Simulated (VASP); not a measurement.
# Sr2Re: structure and properties in VASP, part 4 of 5

What structure does Sr2Re take at this level, and what are its properties? The cell is invented: other elements were put on sites of a known structure type. It may not be a known or stable phase. Left out of this account: 1 further run (relaxation: it shows nothing beyond the runs told).

VASP 6.6.1, plane waves and PAW; the level of theory is named at each step.

Still holding for the runs below: This run has no spin polarisation. Its electron count is odd, so without a moment it is a metal by construction. The k-mesh is coarse for a metal.

So far. Step 7 (Total and projected DOS (BEEF-vdW)): The finer mesh and the other smearing move the Fermi level by -0.00 eV from the 6×6×6 run, a small shift, which tests the Fermi level alone. Of the states within 0.3 eV of the Fermi level, the largest shares in the PAW spheres are Re d 60 % and Sr d 5 %. The rest lies in smaller channels or between the spheres. Step 8 (Core levels (BEEF-vdW)): The Sr 2p level differs by about 0.9 eV between unlike sites. The relaxed cell has a = 7.385 Å (conventional setting).

The database entry behind the starting cell is an old determination (1945), so it need not match the best structure at ambient conditions.

### Step 9. Zone-centre phonons (BEEF-vdW)

Level of this step: BEEF-vdW; plane waves and PAW (Sr_sv, Re); invented cell (VASP).

Zone-centre modes test whether the atoms sit at a minimum within this cell. IBRION = 6 takes the force constants from differences of forces between displaced cells, so the forces must be tight.

INCAR reads:

```
SYSTEM = Sr2Re
PREC = Accurate
ENCUT = 400
EDIFF = 1E-08
NELM = 100
ISMEAR = 1
SIGMA = 0.2
LREAL = .FALSE.
ALGO = Normal
GGA = BF
LUSE_VDW = .TRUE.
ZAB_VDW = -1.8867
LASPH = .TRUE.
NBANDS = 19
LORBIT = 11
LWAVE = .FALSE.
LCHARG = .FALSE.
IBRION = 6
NFREE = 2
POTIM = 0.015
ISIF = 2
NSW = 1
```

POSCAR reads:

```
Sr2Re
1.0
    0.0000000000      3.6922620025      3.6922620025
    3.6922620025      0.0000000000      3.6922620025
    3.6922620025      3.6922620025      0.0000000000
Sr Re
2 1
Direct
    0.2500000000      0.2500000000      0.2500000000
    0.5000000000      0.5000000000      0.5000000000
    0.0000000000      0.0000000000      0.0000000000
```

KPOINTS reads:

```
Automatic mesh
0
Gamma
6 6 6
0 0 0
```

The projector-augmented-wave data sets are Sr_sv and Re (PBE family, release 64).

Command:

```console
> mpirun -np 1 vasp_std
```

What it wrote:

```text
[... set-up lines as in an earlier step ...]
 entering main loop
       N       E                     dE             d eps       ncg     rms          rms(c)
[... 12 cycles as in an earlier step ...]
DAV:  13    -0.302909876906E+01   -0.18877E-05   -0.12659E-05  1010   0.263E-02    0.944E-03
DAV:  14    -0.302910061655E+01   -0.18475E-05   -0.40171E-06   920   0.113E-02    0.595E-03
DAV:  15    -0.302910095126E+01   -0.33471E-06   -0.27363E-06   920   0.975E-03    0.149E-03
DAV:  16    -0.302910110784E+01   -0.15658E-06   -0.18903E-07   952   0.288E-03    0.768E-04
DAV:  17    -0.302910109744E+01    0.10399E-07   -0.74261E-08   640   0.155E-03    0.244E-04
DAV:  18    -0.302910108476E+01    0.12680E-07   -0.10134E-08   568   0.974E-04    0.300E-04
DAV:  19    -0.302910109639E+01   -0.11632E-07   -0.26482E-09   504   0.798E-04    0.224E-04
DAV:  20    -0.302910112411E+01   -0.27720E-07   -0.15866E-09   472   0.761E-04    0.726E-05
DAV:  21    -0.302910112455E+01   -0.43383E-09   -0.12349E-09   472   0.554E-04
   1 F= -.30291011E+01 E0= -.30246171E+01  d E =-.134522E-01
 Found     3 degrees of freedom:
 Finite differences POTIM= 0.01500 DOF=   3
 bond charge predicted
       N       E                     dE             d eps       ncg     rms          rms(c)
DAV:   1    -0.302710163884E+01    0.19995E-02   -0.51668E-01  1913   0.430E+00    0.228E-01
DAV:   2    -0.302869839930E+01   -0.15968E-02   -0.19457E-02  2706   0.135E+00    0.107E-01
DAV:   3    -0.302876537103E+01   -0.66972E-04   -0.81628E-04  2880   0.131E-01    0.626E-02
DAV:   4    -0.302877136105E+01   -0.59900E-05   -0.36827E-05  2408   0.471E-02    0.206E-02
DAV:   5    -0.302877307601E+01   -0.17150E-05   -0.21442E-05  3152   0.351E-02    0.136E-02
DAV:   6    -0.302877297966E+01    0.96351E-07   -0.68387E-06  3176   0.171E-02    0.517E-03
DAV:   7    -0.302877309077E+01   -0.11111E-06   -0.72559E-07  2326   0.620E-03    0.115E-03
DAV:   8    -0.302877311711E+01   -0.26341E-07   -0.62145E-08  2520   0.175E-03    0.696E-04
DAV:   9    -0.302877312832E+01   -0.11213E-07   -0.20904E-08  1708   0.111E-03    0.217E-04
DAV:  10    -0.302877312980E+01   -0.14793E-08   -0.23312E-09  1316   0.886E-04
   2 F= -.30287731E+01 E0= -.30242987E+01  d E =-.134234E-01
[...]
3 F= -.30287732E+01 E0= -.30242987E+01  d E =-.134234E-01
[...]
4 F= -.30288369E+01 E0= -.30243538E+01  d E =-.134494E-01
[...]
5 F= -.30288369E+01 E0= -.30243538E+01  d E =-.134495E-01
[...]
6 F= -.30290259E+01 E0= -.30245592E+01  d E =-.134001E-01
 Finite differences progress:
  Degree of freedom:   3/  3
  Displacement:        1/  2
  Total:               5/  6
 bond charge predicted
       N       E                     dE             d eps       ncg     rms          rms(c)
DAV:   1    -0.302293701917E+01    0.60889E-02   -0.23745E+00  2243   0.609E+00    0.254E-01
DAV:   2    -0.302895826534E+01   -0.60212E-02   -0.64898E-02  2362   0.104E+00    0.170E-01
DAV:   3    -0.302909511585E+01   -0.13685E-03   -0.39420E-03  3024   0.314E-01    0.148E-01
DAV:   4    -0.302902376404E+01    0.71352E-04   -0.85616E-04  3016   0.182E-01    0.829E-02
DAV:   5    -0.302902824975E+01   -0.44857E-05   -0.26744E-04  2418   0.105E-01    0.244E-02
DAV:   6    -0.302902401496E+01    0.42348E-05   -0.13897E-05  2872   0.261E-02    0.105E-02
DAV:   7    -0.302902577210E+01   -0.17571E-05   -0.36885E-06  2506   0.127E-02    0.450E-03
DAV:   8    -0.302902590743E+01   -0.13533E-06   -0.56390E-07  3120   0.425E-03    0.161E-03
DAV:   9    -0.302902590467E+01    0.27599E-08   -0.65497E-08  2456   0.220E-03
   7 F= -.30290259E+01 E0= -.30245591E+01  d E =-.134003E-01
 Finite differences progress:
  Degree of freedom:   3/  3
  Displacement:        2/  2
  Total:               6/  6
```

Run time: 11 min. Hardware: 1 MPI rank of AMD EPYC 7R43, shared host; peak memory 0.47 GiB.

Parts of OUTCAR (step 9):

```text
   NELECT =      27.0000    total number of electrons

 E-fermi :   2.0949

 k-point     1 :       0.0000    0.0000    0.0000
  band No.  band energies     occupation
    ...
     10       1.1052      2.00000
     11       1.1053      2.00000
     12       1.8664      2.06857
     13       1.8706      2.06715
     14       1.8747      2.06534
     15       3.9995     -0.00000
     16       4.0036     -0.00000
     17       4.0079     -0.00000
     18       5.9248     -0.00000
     19       5.9256     -0.00000

Total vdW correction in eV:      4.5725249

  Total       -0.0035680     -0.0040520     -0.0040520      0.0000000     -0.0388210      0.0000000
  in kB       -0.0567841     -0.0644875     -0.0644875      0.0000000     -0.6178319      0.0000000
  external PRESSURE =      -0.0619197 kB  Pullay stress =       0.0000000 kB

 POSITION                                       TOTAL-FORCE (eV/Angst)
 -----------------------------------------------------------------------------------
      1.84613      1.84613      1.84613        -0.009352      0.000000      0.000000
      3.69226      3.69226      3.69226        -0.000693     -0.000000     -0.000000
     -0.01500      0.00000      0.00000         0.010045      0.000000      0.000000
 -----------------------------------------------------------------------------------
    total drift:                               -0.000035     -0.000000     -0.000000

  FREE ENERGIE OF THE ION-ELECTRON SYSTEM (eV)
  ---------------------------------------------------
  free  energy   TOTEN  =        -3.0290259047 eV

  energy  without entropy=       -3.0156256012  energy(sigma->0) =       -3.02455914

Total vdW correction in eV:      4.5725304

 Eigenvectors and eigenvalues of the dynamical matrix
 ----------------------------------------------------

   1 f  =    3.716120 THz    23.349071 2PiTHz  123.956423 cm-1    15.368631 meV
             X         Y         Z           dx          dy          dz
      1.846131  1.846131  1.846131    -0.000000   -0.000000    0.750780
      3.692262  3.692262  3.692262     0.000000    0.000000   -0.657430
      0.000000  0.000000  0.000000    -0.000000   -0.000000   -0.064158

   2 f  =    3.716120 THz    23.349071 2PiTHz  123.956423 cm-1    15.368631 meV
             X         Y         Z           dx          dy          dz
      1.846131  1.846131  1.846131     0.593849    0.459361    0.000000
      3.692262  3.692262  3.692262    -0.520012   -0.402246   -0.000000
      0.000000  0.000000  0.000000    -0.050748   -0.039255   -0.000000

   3 f  =    3.716120 THz    23.349071 2PiTHz  123.956423 cm-1    15.368631 meV
             X         Y         Z           dx          dy          dz
      1.846131  1.846131  1.846131     0.459361   -0.593849   -0.000000
      3.692262  3.692262  3.692262    -0.402246    0.520012   -0.000000
      0.000000  0.000000  0.000000    -0.039255    0.050748    0.000000

   4 f  =    1.305857 THz     8.204942 2PiTHz   43.558706 cm-1     5.400589 meV
             X         Y         Z           dx          dy          dz
      1.846131  1.846131  1.846131     0.337515   -0.181926   -0.218853
      3.692262  3.692262  3.692262     0.437037   -0.235569   -0.283385
      0.000000  0.000000  0.000000    -0.528714    0.284985    0.342832

   5 f  =    1.305857 THz     8.204942 2PiTHz   43.558706 cm-1     5.400589 meV
             X         Y         Z           dx          dy          dz
      1.846131  1.846131  1.846131     0.220521    0.381791    0.022716
      3.692262  3.692262  3.692262     0.285545    0.494368    0.029414
      0.000000  0.000000  0.000000    -0.345444   -0.598073   -0.035584

   6 f  =    1.305857 THz     8.204942 2PiTHz   43.558706 cm-1     5.400589 meV
             X         Y         Z           dx          dy          dz
      1.846131  1.846131  1.846131     0.179901   -0.126683    0.382750
      3.692262  3.692262  3.692262     0.232947   -0.164037    0.495609
      0.000000  0.000000  0.000000    -0.281813    0.198447   -0.599574

   7 f/i=    0.003208 THz     0.020157 2PiTHz    0.107010 cm-1     0.013268 meV
             X         Y         Z           dx          dy          dz
      1.846131  1.846131  1.846131    -0.337368   -0.356323   -0.025228
      3.692262  3.692262  3.692262    -0.337064   -0.356002   -0.025205
      0.000000  0.000000  0.000000    -0.493984   -0.521738   -0.036939

   8 f/i=    0.003208 THz     0.020157 2PiTHz    0.107010 cm-1     0.013268 meV
             X         Y         Z           dx          dy          dz
      1.846131  1.846131  1.846131     0.131061   -0.155751    0.447196
      3.692262  3.692262  3.692262     0.130943   -0.155610    0.446794
      0.000000  0.000000  0.000000     0.191903   -0.228054    0.654797

   9 f/i=    0.003208 THz     0.020157 2PiTHz    0.107010 cm-1     0.013268 meV
             X         Y         Z           dx          dy          dz
      1.846131  1.846131  1.846131     0.332304   -0.300326   -0.201987
      3.692262  3.692262  3.692262     0.332004   -0.300055   -0.201805
      0.000000  0.000000  0.000000     0.486568   -0.439745   -0.295755

 ELASTIC MODULI CONTR FROM IONIC RELAXATION (kBar)
 Direction    XX          YY          ZZ          XY          YZ          ZX
 --------------------------------------------------------------------------------
 XX          -0.0000     -0.0000     -0.0000     -0.0000      0.0000      0.0000
 YY          -0.0000     -0.0000     -0.0000     -0.0000     -0.0000      0.0000
 ZZ          -0.0000     -0.0000     -0.0000      0.0000     -0.0000      0.0000
 XY          -0.0000     -0.0000      0.0000   -453.2123      0.0000      0.0000
 YZ           0.0000     -0.0000     -0.0000      0.0000   -453.2123      0.0000
 ZX           0.0000      0.0000      0.0000      0.0000      0.0000   -453.2123
 --------------------------------------------------------------------------------

[... 8 parts as in an earlier step ...]

[... 9 further parts left out ...]
```

CONTCAR:

```
Sr2Re
   1.00000000000000
     0.0000000000000000    3.6922620025000001    3.6922620025000001
     3.6922620025000001    0.0000000000000000    3.6922620025000001
     3.6922620025000001    3.6922620025000001    0.0000000000000000
  Sr              Re
     2     1
Direct
     0.2500000000000000    0.2500000000000000    0.2500000000000000
     0.5000000000000000    0.5000000000000000    0.5000000000000000
     0.0020312751356545   -0.0020312751356545   -0.0020312751356545
```

The last energy, forces, stress and levels in OUTCAR belong to the last displaced cell, not to the cell of POSCAR.

This step gave:

```
pressure of the cell      : -0.005991 GPa
largest force of the cell : 0 eV/Å
```

The modes at Γ (shares of kinetic energy by element, %):

| mode | frequency (cm⁻¹) | symmetry | Sr % | Re % |
| --- | --- | --- | --- | --- |
| 1 | -0.1 | acoustic | 48 | 52 |
| 2 | -0.1 | acoustic | 48 | 52 |
| 3 | -0.1 | acoustic | 48 | 52 |
| 4 | 43.6 | T2 | 52 | 48 |
| 5 | 43.6 | T2 | 52 | 48 |
| 6 | 43.6 | T2 | 52 | 48 |
| 7 | 124.0 | T2 | 100 | 0 |
| 8 | 124.0 | T2 | 100 | 0 |
| 9 | 124.0 | T2 | 100 | 0 |

Displacements in mode 4 (43.6 cm⁻¹), the largest set to 1:
```
Sr1  0.36 -0.26  0.77
Sr2  0.47 -0.33  1.00
Re3 -0.39  0.27 -0.83
```

Displacements in mode 9 (124.0 cm⁻¹), the largest set to 1:
```
Sr1  0.00  0.00  1.00
Sr2  0.00  0.00 -0.88
Re3  0.00  0.00 -0.06
```

The three acoustic modes lie within 0.1 cm⁻¹ of zero, and all others are real. By the characters of their eigenvectors the optical modes sort into (cm⁻¹) Raman active: T2 44, T2 124; infrared active: T2 44, T2 124.

(Continued in part 5 of 5.)

[Lines on the potential files, build, host, timing and source positions are cut from VASP's logs without a mark.]

[Logs are printed without paths, hosts, clocks, repeated set-up lines and the standing remarks that a program may print on its own settings, such as how far it seeks lower states.]

[Hosts, paths, dates, database ids (printed as entryN), source tags and the programs' standing remarks are cut or masked in the printed files.]

[A measured line is paired with the nearest computed mode of its activity, which favours agreement.]

[In band tables of VASP the shares of atoms and orbitals are scaled to a sum of 1 inside the atoms' spheres.]
